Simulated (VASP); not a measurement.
# MgS (Niningerite) (Fm-3m) in VASP: notebook

The runs below take MgS (Niningerite) through single point, with HSE06, HSE06+D3(BJ).

Program: VASP 6.6.1. These are calculated values, not measurements. Logs are shortened: lines on timing, memory, paths and dates and some standing lists are left out, and cuts for length are marked.

### 1 The cell of the first run

Symmetry: Fm-3m, No. 225, cubic system. The conventional cell has a = 5.189 Å, b = 5.189 Å, c = 5.189 Å, α = 90.00°, β = 90.00°, γ = 90.00°. Mg (site symmetry m-3m) has 6 S at 2.59 Å within 3.4 Å. Within 3.4 Å of S (site symmetry m-3m) lie 6 Mg at 2.59 Å.

### 2 Single point, HSE06

File POSCAR:

```
MgS
1.0
    0.0000000000      2.5945595473      2.5945595473
    2.5945595473      0.0000000000      2.5945595473
    2.5945595473      2.5945595473      0.0000000000
Mg S
1 1
Direct
    0.0000000000      0.0000000000      0.0000000000
    0.5000000000      0.5000000000      0.5000000000
```

File INCAR.step1:

```
ALGO     = Normal         # electronic algorithm
EDIFF    = 1E-5           # SCF threshold, eV
ENCUT    = 520            # plane-wave cutoff, eV
GGA      = PE             # functional
ISIF     = 2              # what is computed and relaxed
ISMEAR   = 0              # smearing method
LASPH    = T              # aspherical terms in the spheres
LREAL    = F              # projectors in reciprocal space
LUSENCCL = F            
LWAVE    = T              # write WAVECAR
NBANDS   = 11             # bands
NELM     = 80             # most SCF steps
PREC     = Accurate       # precision mode
SIGMA    = 0.01           # smearing width, eV
```

File INCAR.step2:

```
ALGO     = Normal         # electronic algorithm
EDIFF    = 1E-6           # SCF threshold, eV
ENCUT    = 520            # plane-wave cutoff, eV
GGA      = PE             # functional
HFSCREEN = 0.2079         # screening, 1/A
ISIF     = 2              # what is computed and relaxed
ISMEAR   = 0              # smearing method
ISTART   = 1            
LASPH    = T              # aspherical terms in the spheres
LCHARG   = T              # write CHGCAR
LELF     = T              # ELF
LHFCALC  = T              # exact exchange
LREAL    = F              # projectors in reciprocal space
LUSENCCL = F            
LVHAR    = T            
LWAVE    = F              # write WAVECAR
NBANDS   = 11             # bands
NELM     = 80             # most SCF steps
PREC     = Accurate       # precision mode
PRECFOCK = Normal       
SIGMA    = 0.01           # smearing width, eV
```

File KPOINTS:

```
k-points
0
Gamma
  5 5 5
```

Potentials or basis: VASP PAW PBE potentials, release 64 (Mg, S).

Command:

```
$ cat potpaw_PBE.64/Mg/POTCAR potpaw_PBE.64/S/POTCAR > POTCAR
$ cp INCAR.step1 INCAR
$ mpirun -np 1 vasp_std > vasp.out
$ cp INCAR.step2 INCAR
$ mpirun -np 1 vasp_std > vasp.out
```

OUTCAR:

```text
EDIFF = 1E-6
   ENCUT = 520
   GGA = PE
   HFSCREEN = 0.2079
   ISIF = 2
   ISMEAR = 0
   ISTART = 1
   LASPH = T
   LHFCALC = T
   LREAL = F
   NELM = 80
   PREC = Accurate
   PRECFOCK = Normal

 ion  position               nearest neighbor table
   1  0.000  0.000  0.000-   2 2.59   2 2.59   2 2.59   2 2.59   2 2.59   2 2.59
   2  0.500  0.500  0.500-   1 2.59   1 2.59   1 2.59   1 2.59   1 2.59   1 2.59

  LATTYP: Found a face centered cubic cell.
 ALAT       =     5.1891190946

  Lattice vectors:

 A1 = (   0.0000000000,   2.5945595473,   2.5945595473)
 A2 = (   2.5945595473,   0.0000000000,   2.5945595473)
 A3 = (   2.5945595473,   2.5945595473,   0.0000000000)

Analysis of symmetry for initial positions (statically):
=====================================================================
 Subroutine PRICEL returns:
 Original cell was already a primitive cell.

 Routine SETGRP: Setting up the symmetry group for a
 face centered cubic supercell.

 Subroutine GETGRP returns: Found 48 space group operations
 (whereof 48 operations were pure point group operations)
 out of a pool of 48 trial point group operations.

The static configuration has the point symmetry O_h .

Analysis of symmetry for dynamics (positions and initial velocities):
=====================================================================
 Subroutine PRICEL returns:
 Original cell was already a primitive cell.

 Routine SETGRP: Setting up the symmetry group for a
 face centered cubic supercell.

 Subroutine GETGRP returns: Found 48 space group operations
 (whereof 48 operations were pure point group operations)
 out of a pool of 48 trial point group operations.

The dynamic configuration has the point symmetry O_h .

 Subroutine INISYM returns: Found 48 space group operations
 (whereof 48 operations are pure point group operations),
 and found     1 'primitive' translations

----------------------------------------------------------------------------------------

                                     Primitive cell

  volume of cell :      34.9318

  direct lattice vectors                    reciprocal lattice vectors
     0.000000000  2.594559547  2.594559547    -0.192710936  0.192710936  0.192710936
     2.594559547  0.000000000  2.594559547     0.192710936 -0.192710936  0.192710936
[... 83 lines left out ...]
   EMIN   =  10.00;   EMAX   =-10.00  energy-range for DOS
   EFERMI =   0.00;   METHOD = LEGACY
   ISMEAR =     0;   SIGMA  =   0.01  broadening in eV -4-tet -1-fermi 0-gaus
   EFERMI_NEDOS =   21; number of points for ismear=-14 and -15
   IALGO  =     38    algorithm
   IMIX   =      1    mixing-type and parameters
     AMIX     =   0.40;   BMIX     =  1.00
     AMIX_MAG =   1.60;   BMIX_MAG =  1.00
  volume/ion in A,a.u.               =      17.47       117.87
  Fermi-wavevector in a.u.,A,eV,Ry     =   1.001608  1.892765 13.649622  1.003219
  Thomas-Fermi vector in A             =   2.134041
   LORBIT       =      0    0 simple, 1 ext, 2 COOP (PROOUT), +10 PAW based schemes
   GGA     = PE    functional components
   LHFCALC =     T    Hartree Fock is set to
   PRECFOCK=normal    Normal, Fast or Accurate (Low or Medium for compatibility)
   ENCUT4O =  -1.0   cutoff for four orbital integrals eV
   NKREDX  =     1    reduce k-point grid by
   NKREDY  =     1    reduce k-point grid by
   NKREDZ  =     1    reduce k-point grid by
   AEXX    =    0.2500 exact exchange contribution
   HFSCREEN=    0.2079 screening length (either q_TF or 0.3 A-1)
   HFSCREENC=   0.2079 screening length for correlation (either q_TF or 0.3 A-1)
   ENCUTFOCK=  -1.0 apply spherical cutoff to Coloumb kernel
   IVDW    =     0    specifies the selected vdW correction
   LEPSILON=     F    determine dielectric tensor
   LRPA    =     F    only Hartree local field effects (RPA)
 non-spin polarized calculation
 Gauss-broadening in eV      SIGMA  =   0.01
  energy-cutoff  :      520.00
  volume of cell :       34.93
 maximum number of plane-waves:       951
  NGX = 24; NGY = 24; NGZ = 24

 number of electron       7.9999999 magnetization

 Free energy of the ion-electron system (eV)
  ---------------------------------------------------
  ext. energy  EPLUGINS =         0.00000000
  ---------------------------------------------------
  free energy    TOTEN  =        -9.88042234 eV

  energy without entropy =       -9.88042234  energy(sigma->0) =       -9.88042234

 E-fermi :   3.2178     XC(G=0):  -8.0751

 val. band max:        3.1391424090   @ k =   0.0000   0.0000   0.0000
 cond. band min:       7.3471634935   @ k =   0.4000   0.4000   0.0000
 fundamental gap:      4.2080210845
 Fermi energy:         3.2178285757

 k-point     1 :       0.0000    0.0000    0.0000
  band No.  band energies     occupation
      1     -10.8720      2.00000
      2       3.1391      2.00000
      3       3.1391      2.00000
      4       3.1391      2.00000
      5       8.0068      0.00000
      6      12.2394      0.00000
      7      12.2394      0.00000
      8      12.2394      0.00000
      9      14.8389      0.00000
     10      14.8389      0.00000
     11      16.8943      0.00000
[... 113 lines left out ...]
 k-point    10 :      -0.4000    0.4000    0.2000
  band No.  band energies     occupation
      1      -9.0949      2.00000
      2      -0.9574      2.00000
      3       0.1670      2.00000
      4       1.2210      2.00000
      5       9.4084      0.00000
      6      11.2614      0.00000
      7      11.8688      0.00000
      8      14.4018      0.00000
      9      17.4726      0.00000
     10      18.3461      0.00000
     11      21.3195      0.00000

------------------------ aborting loop because EDIFF is reached ----------------------------------------

  FORCE on cell =-STRESS in cart. coord.  units (eV):
  Direction    XX          YY          ZZ          XY          YZ          ZX
  --------------------------------------------------------------------------------------
  -------------------------------------------------------------------------------------
  Total       -0.0023114     -0.0023114     -0.0023114     -0.0000000     -0.0000000     -0.0000000
  in kB       -0.1060148     -0.1060148     -0.1060148     -0.0000000     -0.0000000     -0.0000000
  external PRESSURE =      -0.1060148 kB  Pullay stress =       0.0000000 kB

 VOLUME and BASIS-vectors are now :
 -----------------------------------------------------------------------------
  energy-cutoff  :      520.00
  volume of cell :       34.93
      direct lattice vectors                 reciprocal lattice vectors
     0.000000000  2.594559547  2.594559547    -0.192710936  0.192710936  0.192710936
     2.594559547  0.000000000  2.594559547     0.192710936 -0.192710936  0.192710936
     2.594559547  2.594559547  0.000000000     0.192710936  0.192710936 -0.192710936

 POSITION                                       TOTAL-FORCE (eV/Angst)
 -----------------------------------------------------------------------------------
      0.00000      0.00000      0.00000         0.000000     -0.000000     -0.000000
      2.59456      2.59456      2.59456         0.000000      0.000000      0.000000
 -----------------------------------------------------------------------------------
    total drift:                                0.000778     -0.000224     -0.000412

  FREE ENERGIE OF THE ION-ELECTRON SYSTEM (eV)
  ---------------------------------------------------
  free  energy   TOTEN  =        -9.8804223396 eV

  energy  without entropy=       -9.8804223396  energy(sigma->0) =       -9.88042234
```

OSZICAR.step1:

```text
N       E                     dE             d eps       ncg     rms          rms(c)
DAV:   1     0.247002716423E+02    0.24700E+02   -0.35691E+03   228   0.595E+02
DAV:   2    -0.730473704616E+01   -0.32005E+02   -0.30316E+02   290   0.103E+02
DAV:   3    -0.888630742757E+01   -0.15816E+01   -0.15792E+01   279   0.242E+01
DAV:   4    -0.889558846219E+01   -0.92810E-02   -0.92803E-02   246   0.219E+00
DAV:   5    -0.889566781124E+01   -0.79349E-04   -0.79349E-04   276   0.197E-01    0.444E+00
DAV:   6    -0.852957173404E+01    0.36610E+00   -0.78476E-01   240   0.350E+00    0.348E+00
DAV:   7    -0.848848277489E+01    0.41089E-01   -0.21859E-01   258   0.203E+00    0.229E+00
DAV:   8    -0.848872148269E+01   -0.23871E-03   -0.14187E-02   235   0.730E-01    0.975E-01
DAV:   9    -0.848847711275E+01    0.24437E-03   -0.69653E-04   241   0.158E-01    0.334E-01
DAV:  10    -0.848849712388E+01   -0.20011E-04   -0.18281E-04   247   0.634E-02    0.338E-02
DAV:  11    -0.848849463650E+01    0.24874E-05   -0.17416E-05   205   0.183E-02
   1 F= -.84884946E+01 E0= -.84884946E+01  d E =-.214273E-27
```

It took 9.4 min on 1 × NVIDIA H100 80GB with 1 thread of AMD EPYC 7R13 (Zen 3), shared host; peak memory 1.2 GiB.

What came out:

| Property | Result |
| --- | --- |
| Free energy | -9.8804 eV |
| Pressure | 0.0 GPa |
| Band gap on the k mesh | 4.21 eV, indirect (least direct gap 4.87 eV) |

Caveat: the PAW data sets were made with another functional, which shifts forces and pressure a little.

(Part 1 of 2 ends here.)
